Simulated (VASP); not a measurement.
# Li3Ga2 (R-3m) in VASP: notebook, part 2 of 3

VASP 6.6.1. The steps go on from the part before.

## Step 4: Single point, PBEsol (13.77 Å³/atom)

This run uses another cell than the first one, of 13.77 Å³/atom.

INCAR

```
SYSTEM = Li3Ga2
  PREC = Accurate
  ENCUT = 520
  EDIFF = 1E-6
  ISMEAR = 0
  SIGMA = 0.1
  LREAL = .False.
  LASPH = .True.
  NELM = 60
  ALGO = Fast
  ISIF = 2
  LWAVE = .False.
  LCHARG = .False.
  GGA = PS
  NBANDS = 26
```

KPOINTS

```
regular mesh
0
Gamma
  12 12 12
  0 0 0
```

POSCAR

```
Li3Ga2
1.0
    2.1146027651      1.2208664756      4.4459759395
   -2.1146027651      1.2208664756      4.4459759395
    0.0000000000     -2.4417329514      4.4459759394
Li Ga
3 2
Direct
    0.4036035475      0.4036035475      0.4036035475
    0.5963964525      0.5963964525      0.5963964525
    0.0000000000      0.0000000000      0.0000000000
    0.7994310998      0.7994310998      0.7994310998
    0.2005689002      0.2005689002      0.2005689002
```

Potentials or basis: VASP PAW PBE potentials, release 64 (Li_sv, Ga_d).

Started as:

```sh
$ cat potpaw_PBE.64/Li_sv/POTCAR potpaw_PBE.64/Ga_d/POTCAR > POTCAR
$ mpirun -np 1 vasp_std > vasp.out
```

OUTCAR:

```text
SYSTEM = Li3Ga2
   PREC = Accurate
   ENCUT = 520
   EDIFF = 1E-6
   ISMEAR = 0
   LREAL = .False.
   LASPH = .True.
   NELM = 60
   ISIF = 2
   GGA = PS

 ion  position               nearest neighbor table
   1  0.404  0.404  0.404-   2 2.57   4 2.58   4 2.58   4 2.58   5 2.71
   2  0.596  0.596  0.596-   1 2.57   5 2.58   5 2.58   5 2.58   4 2.71
   3  0.000  0.000  0.000-   4 2.68   5 2.68
   4  0.799  0.799  0.799-   1 2.58   1 2.58   1 2.58   5 2.60   5 2.60   5 2.60   3 2.68   2 2.71

   5  0.201  0.201  0.201-   2 2.58   2 2.58   2 2.58   4 2.60   4 2.60   4 2.60   3 2.68   1 2.71

  LATTYP: Found a trigonal (rhomboedric) cell.
 ALAT       =     5.0723526948
 COS(alpha) =     0.6524088583

  Lattice vectors:

 A1 = (   2.1146027651,   1.2208664756,   4.4459759395)
 A2 = (  -2.1146027651,   1.2208664756,   4.4459759395)
 A3 = (   0.0000000000,  -2.4417329514,   4.4459759394)

Analysis of symmetry for initial positions (statically):
=====================================================================
 Subroutine PRICEL returns:
 Original cell was already a primitive cell.

 Routine SETGRP: Setting up the symmetry group for a
 trigonal (rhombohedral) supercell.

 Subroutine GETGRP returns: Found 12 space group operations
 (whereof 12 operations were pure point group operations)
 out of a pool of 12 trial point group operations.

The static configuration has the point symmetry D_3d.

Analysis of symmetry for dynamics (positions and initial velocities):
=====================================================================
 Subroutine PRICEL returns:
 Original cell was already a primitive cell.

 Routine SETGRP: Setting up the symmetry group for a
 trigonal (rhombohedral) supercell.

 Subroutine GETGRP returns: Found 12 space group operations
 (whereof 12 operations were pure point group operations)
 out of a pool of 12 trial point group operations.

The dynamic configuration has the point symmetry D_3d.

 Subroutine INISYM returns: Found 12 space group operations
 (whereof 12 operations are pure point group operations),
 and found     1 'primitive' translations

----------------------------------------------------------------------------------------

                                     Primitive cell

  volume of cell :      68.8677

  direct lattice vectors                    reciprocal lattice vectors
     2.114602765  1.220866476  4.445975940     0.236451029  0.136515065  0.074974165
    -2.114602765  1.220866476  4.445975940    -0.236451029  0.136515065  0.074974165
     0.000000000 -2.441732951  4.445975939     0.000000000 -0.273030131  0.074974165

  length of vectors
     5.072352695  5.072352695  5.072352695     0.283137030  0.283137030  0.283137030

  position of ions in fractional coordinates (direct lattice)
     0.403603547  0.403603547  0.403603547
     0.596396453  0.596396453  0.596396453
     0.000000000  0.000000000  0.000000000
     0.799431100  0.799431100  0.799431100
     0.200568900  0.200568900  0.200568900

  ion indices of the primitive-cell ions
   primitive index   ion index
                 1           1
                 2           2
                 3           3
                 4           4
[... 27 lines left out ...]

 Following reciprocal coordinates:
            Coordinates               Weight
  0.000000  0.000000  0.000000      1.000000
  0.083333  0.000000  0.000000      6.000000
  0.166667  0.000000 -0.000000      6.000000
  0.250000  0.000000  0.000000      6.000000
  0.333333  0.000000 -0.000000      6.000000
  0.416667  0.000000  0.000000      6.000000
[... 16 lines left out ...]
  0.500000  0.166667 -0.000000     12.000000
 -0.416667  0.166667  0.000000     12.000000
 [... further k-points ...]
   k-points           NKPTS =    189   k-points in BZ     NKDIM =    189   number of bands    NBANDS=     26
   number of dos      NEDOS =    301   number of ions     NIONS =      5
   total plane-waves  NPLWV =  64000
   dimension x,y,z NGX =    40 NGY =   40 NGZ =   40
   dimension x,y,z NGXF=    80 NGYF=   80 NGZF=   80
   ions per type =               3   2
   NGX,Y,Z   is equivalent  to a cutoff of  13.11, 13.11, 13.11 a.u.
   NGXF,Y,Z  is equivalent  to a cutoff of  26.22, 26.22, 26.22 a.u.
 SYSTEM =  Li3Ga2
   PREC   = accura    normal or accurate (medium, high low for compatibility)
   ISTART =      0    job   : 0-new  1-cont  2-samecut
   ICHARG =      2    charge: 1-file 2-atom 10-const
   ISPIN  =      1    spin polarized calculation?
   LNONCOLLINEAR =      F non collinear calculations
   LSORBIT =      F    spin-orbit coupling
   LASPH  =      T    aspherical Exc in radial PAW
   ENCUT  =  520.0 eV  38.22 Ry    6.18 a.u.   9.43  9.43  9.43*2*pi/ulx,y,z
   NELM   =     60;   NELMIN=  2; NELMDL= -5     # of ELM steps
   EDIFF  = 0.1E-05   stopping-criterion for ELM
   LREAL  =      F    real-space projection
   EDIFFG = 0.1E-04   stopping-criterion for IOM
   NSW    =      0    number of steps for IOM
   IBRION =     -1    ionic relax: 0-MD 1-quasi-New 2-CG
   NFREE  =      0    steps in history (QN), initial steepest desc. (CG)
   ISIF   =      2    stress and relaxation
   ISYM   =      2    0-nonsym 1-usesym 2-fastsym
   POTIM  = 0.5000    time-step for ionic-motion
   TEBEG  =    0.0;   TEEND  =   0.0 temperature during run
   PSTRESS=    0.0 pullay stress
   NELECT =      35.0000    total number of electrons
   NUPDOWN=      -1.0000    fix difference up-down
   EMIN   =  10.00;   EMAX   =-10.00  energy-range for DOS
   EFERMI =   0.00;   METHOD = LEGACY
   ISMEAR =     0;   SIGMA  =   0.10  broadening in eV -4-tet -1-fermi 0-gaus
   EFERMI_NEDOS =   21; number of points for ismear=-14 and -15
   IALGO  =     68    algorithm
   IMIX   =      4    mixing-type and parameters
     AMIX     =   0.40;   BMIX     =  1.00
     AMIX_MAG =   1.60;   BMIX_MAG =  1.00
  volume/ion in A,a.u.               =      13.77        92.95
  Fermi-wavevector in a.u.,A,eV,Ry     =   1.306449  2.468830 23.222540  1.706809
  Thomas-Fermi vector in A             =   2.437250
   LORBIT       =      0    0 simple, 1 ext, 2 COOP (PROOUT), +10 PAW based schemes
   GGA     = PS    functional components
   LHFCALC =     F    Hartree Fock is set to
   AEXX    =    0.0000 exact exchange contribution
   IVDW    =     0    specifies the selected vdW correction
   LEPSILON=     F    determine dielectric tensor
   LRPA    =     F    only Hartree local field effects (RPA)
 non-spin polarized calculation
 RMM-DIIS sequential band-by-band and
 Gauss-broadening in eV      SIGMA  =   0.10
  energy-cutoff  :      520.00
  volume of cell :       68.87
 maximum number of plane-waves:      1871
 NGX is ok and might be reduce to    40
   NGX = 19   NGY = 19   NGZ = 19

 number of electron      34.9999996 magnetization

 Free energy of the ion-electron system (eV)
  ---------------------------------------------------
  ext. energy  EPLUGINS =         0.00000000
  ---------------------------------------------------
  free energy    TOTEN  =       -14.25310036 eV

  energy without entropy =      -14.24942857  energy(sigma->0) =      -14.25126447

 E-fermi :   4.3331     XC(G=0): -10.0461

 val. band max:        4.3039580417   @ k =   0.3333   0.1667   0.0000
 cond. band min:       4.3362584941   @ k =   0.2500   0.1667  -0.0000
 fundamental gap:      0.0323004524
 Fermi energy:         4.3331128043

 k-point     1 :       0.0000    0.0000    0.0000
  band No.  band energies     occupation
      1     -41.2468      2.00000
      2     -41.0447      2.00000
      3     -41.0201      2.00000
      4     -10.4713      2.00000
      5     -10.4713      2.00000
      6     -10.3974      2.00000
[... 685 lines left out ...]
     25      12.8206      0.00000
     26      14.9100      0.00000

 [... further k-points ...]

------------------------ aborting loop because EDIFF is reached ----------------------------------------

  FORCE on cell =-STRESS in cart. coord.  units (eV):
  Direction    XX          YY          ZZ          XY          YZ          ZX
  --------------------------------------------------------------------------------------
  -------------------------------------------------------------------------------------
  Total        1.2408477      1.2408477      1.2436068      0.0000000      0.0000000     -0.0000000
  in kB       28.8678041     28.8678041     28.9319929      0.0000000      0.0000000     -0.0000000
  external PRESSURE =      28.8892004 kB  Pullay stress =       0.0000000 kB

 VOLUME and BASIS-vectors are now :
 -----------------------------------------------------------------------------
  energy-cutoff  :      520.00
  volume of cell :       68.87
      direct lattice vectors                 reciprocal lattice vectors
     2.114602765  1.220866476  4.445975940     0.236451029  0.136515065  0.074974165
    -2.114602765  1.220866476  4.445975940    -0.236451029  0.136515065  0.074974165
     0.000000000 -2.441732951  4.445975939     0.000000000 -0.273030131  0.074974165

 POSITION                                       TOTAL-FORCE (eV/Angst)
 -----------------------------------------------------------------------------------
      0.00000     -0.00000      5.38323         0.000000      0.000000     -0.000314
      0.00000     -0.00000      7.95469         0.000000     -0.000000      0.000314
      0.00000      0.00000      0.00000         0.000000     -0.000000     -0.000000
      0.00000     -0.00000     10.66275         0.000000     -0.000000      0.000349
      0.00000     -0.00000      2.67517         0.000000      0.000000     -0.000349
 -----------------------------------------------------------------------------------
    total drift:                               -0.000000      0.000000     -0.000000

  FREE ENERGIE OF THE ION-ELECTRON SYSTEM (eV)
  ---------------------------------------------------
  free  energy   TOTEN  =       -14.2531003569 eV

  energy  without entropy=      -14.2494285742  energy(sigma->0) =      -14.25126447
```

Run time: 7 min. Hardware: 1 thread of Intel Xeon 6975P-C (Granite Rapids), shared host; peak memory 0.44 GiB.

Results:

```yaml
Free_energy: -14.2531 eV
Band_gap_on_the_k_mesh: zero (an odd number of electrons rules out a gap without spin polarisation)
```

Caveat: the cutoff is under 1.25 times the usual one of these potentials, so pressure, stress and relaxed cells hold a basis-set (Pulay) error; the PAW data sets were made with another functional, which shifts forces and pressure a little.

## Step 5: Single point, PBEsol (14.21 Å³/atom)

This run uses another cell than the first one, of 14.21 Å³/atom.

INCAR

```
SYSTEM = Li3Ga2
  ALGO = Fast
  EDIFF = 1E-7
  ENCUT = 520
  GGA = PS
  ISIF = 2
  ISMEAR = 0
  LASPH = .TRUE.
  LCHARG = .FALSE.
  LREAL = .FALSE.
  LWAVE = .FALSE.
  NBANDS = 26
  NELM = 100
  PREC = Accurate
  SIGMA = 0.1
```

KPOINTS

```
k-points
0
G
  12 12 12
  0 0 0
```

POSCAR

```
Li3Ga2
1.0
    2.1346130951      1.2324194451      4.5022565811
   -2.1346130951      1.2324194451      4.5022565811
    0.0000000000     -2.4648388902      4.5022565811
Li Ga
3 2
Direct
    0.4035608444      0.4035608444      0.4035608444
    0.5964391556      0.5964391556      0.5964391556
    0.0000000000      0.0000000000      0.0000000000
    0.7999650688      0.7999650688      0.7999650688
    0.2000349312      0.2000349312      0.2000349312
```

Started as:

```sh
$ cat potpaw_PBE.64/Li_sv/POTCAR potpaw_PBE.64/Ga_d/POTCAR > POTCAR
$ mpirun -np 1 vasp_std > vasp.out
```

Run time: 9.8 min. Hardware: 1 thread of Intel Xeon 6975P-C (Granite Rapids), shared host; peak memory 0.45 GiB.

It converged, with:

```yaml
Free_energy: -14.2836 eV
Largest_force: 0.006 eV/Å
Band_gap_on_the_k_mesh: zero (an odd number of electrons rules out a gap without spin polarisation)
```

Forces in eV/Å, atoms in the order of the input:
```
Li   0.000  0.000  0.005
Li   0.000  0.000 -0.005
Li   0.000  0.000  0.000
Ga   0.000  0.000 -0.006
Ga   0.000  0.000  0.006
```

Levels at points of the mesh, in eV from the Fermi level:
```
           k point  band 13  band 14  band 15  band 16  band 17  band 18  band 19  band 20  band 21  band 22
(0.00, 0.00, 0.00)   -14.46    -9.27    -2.17    -0.81     0.67     0.67     1.49     2.53     2.53     4.64
(0.50, 0.00, 0.00)   -14.43    -7.33    -6.03    -2.03    -1.08     1.14     1.28     1.44     2.04     4.01
(0.50, 0.50, 0.00)   -14.42    -7.29    -5.51    -2.63    -2.05    -1.68     1.38     5.81     5.96     6.32
(0.50, 0.50, 0.50)   -14.47    -8.92    -4.87     0.53     0.53     1.62     1.62     1.75     4.31     5.53
```

Caveat: the cutoff is under 1.25 times the usual one of these potentials, so pressure, stress and relaxed cells hold a basis-set (Pulay) error; the PAW data sets were made with another functional, which shifts forces and pressure a little.

(Continued in part 3 of 3.)

The gap in the log of VASP goes by the Fermi energy; the results here count the filled bands.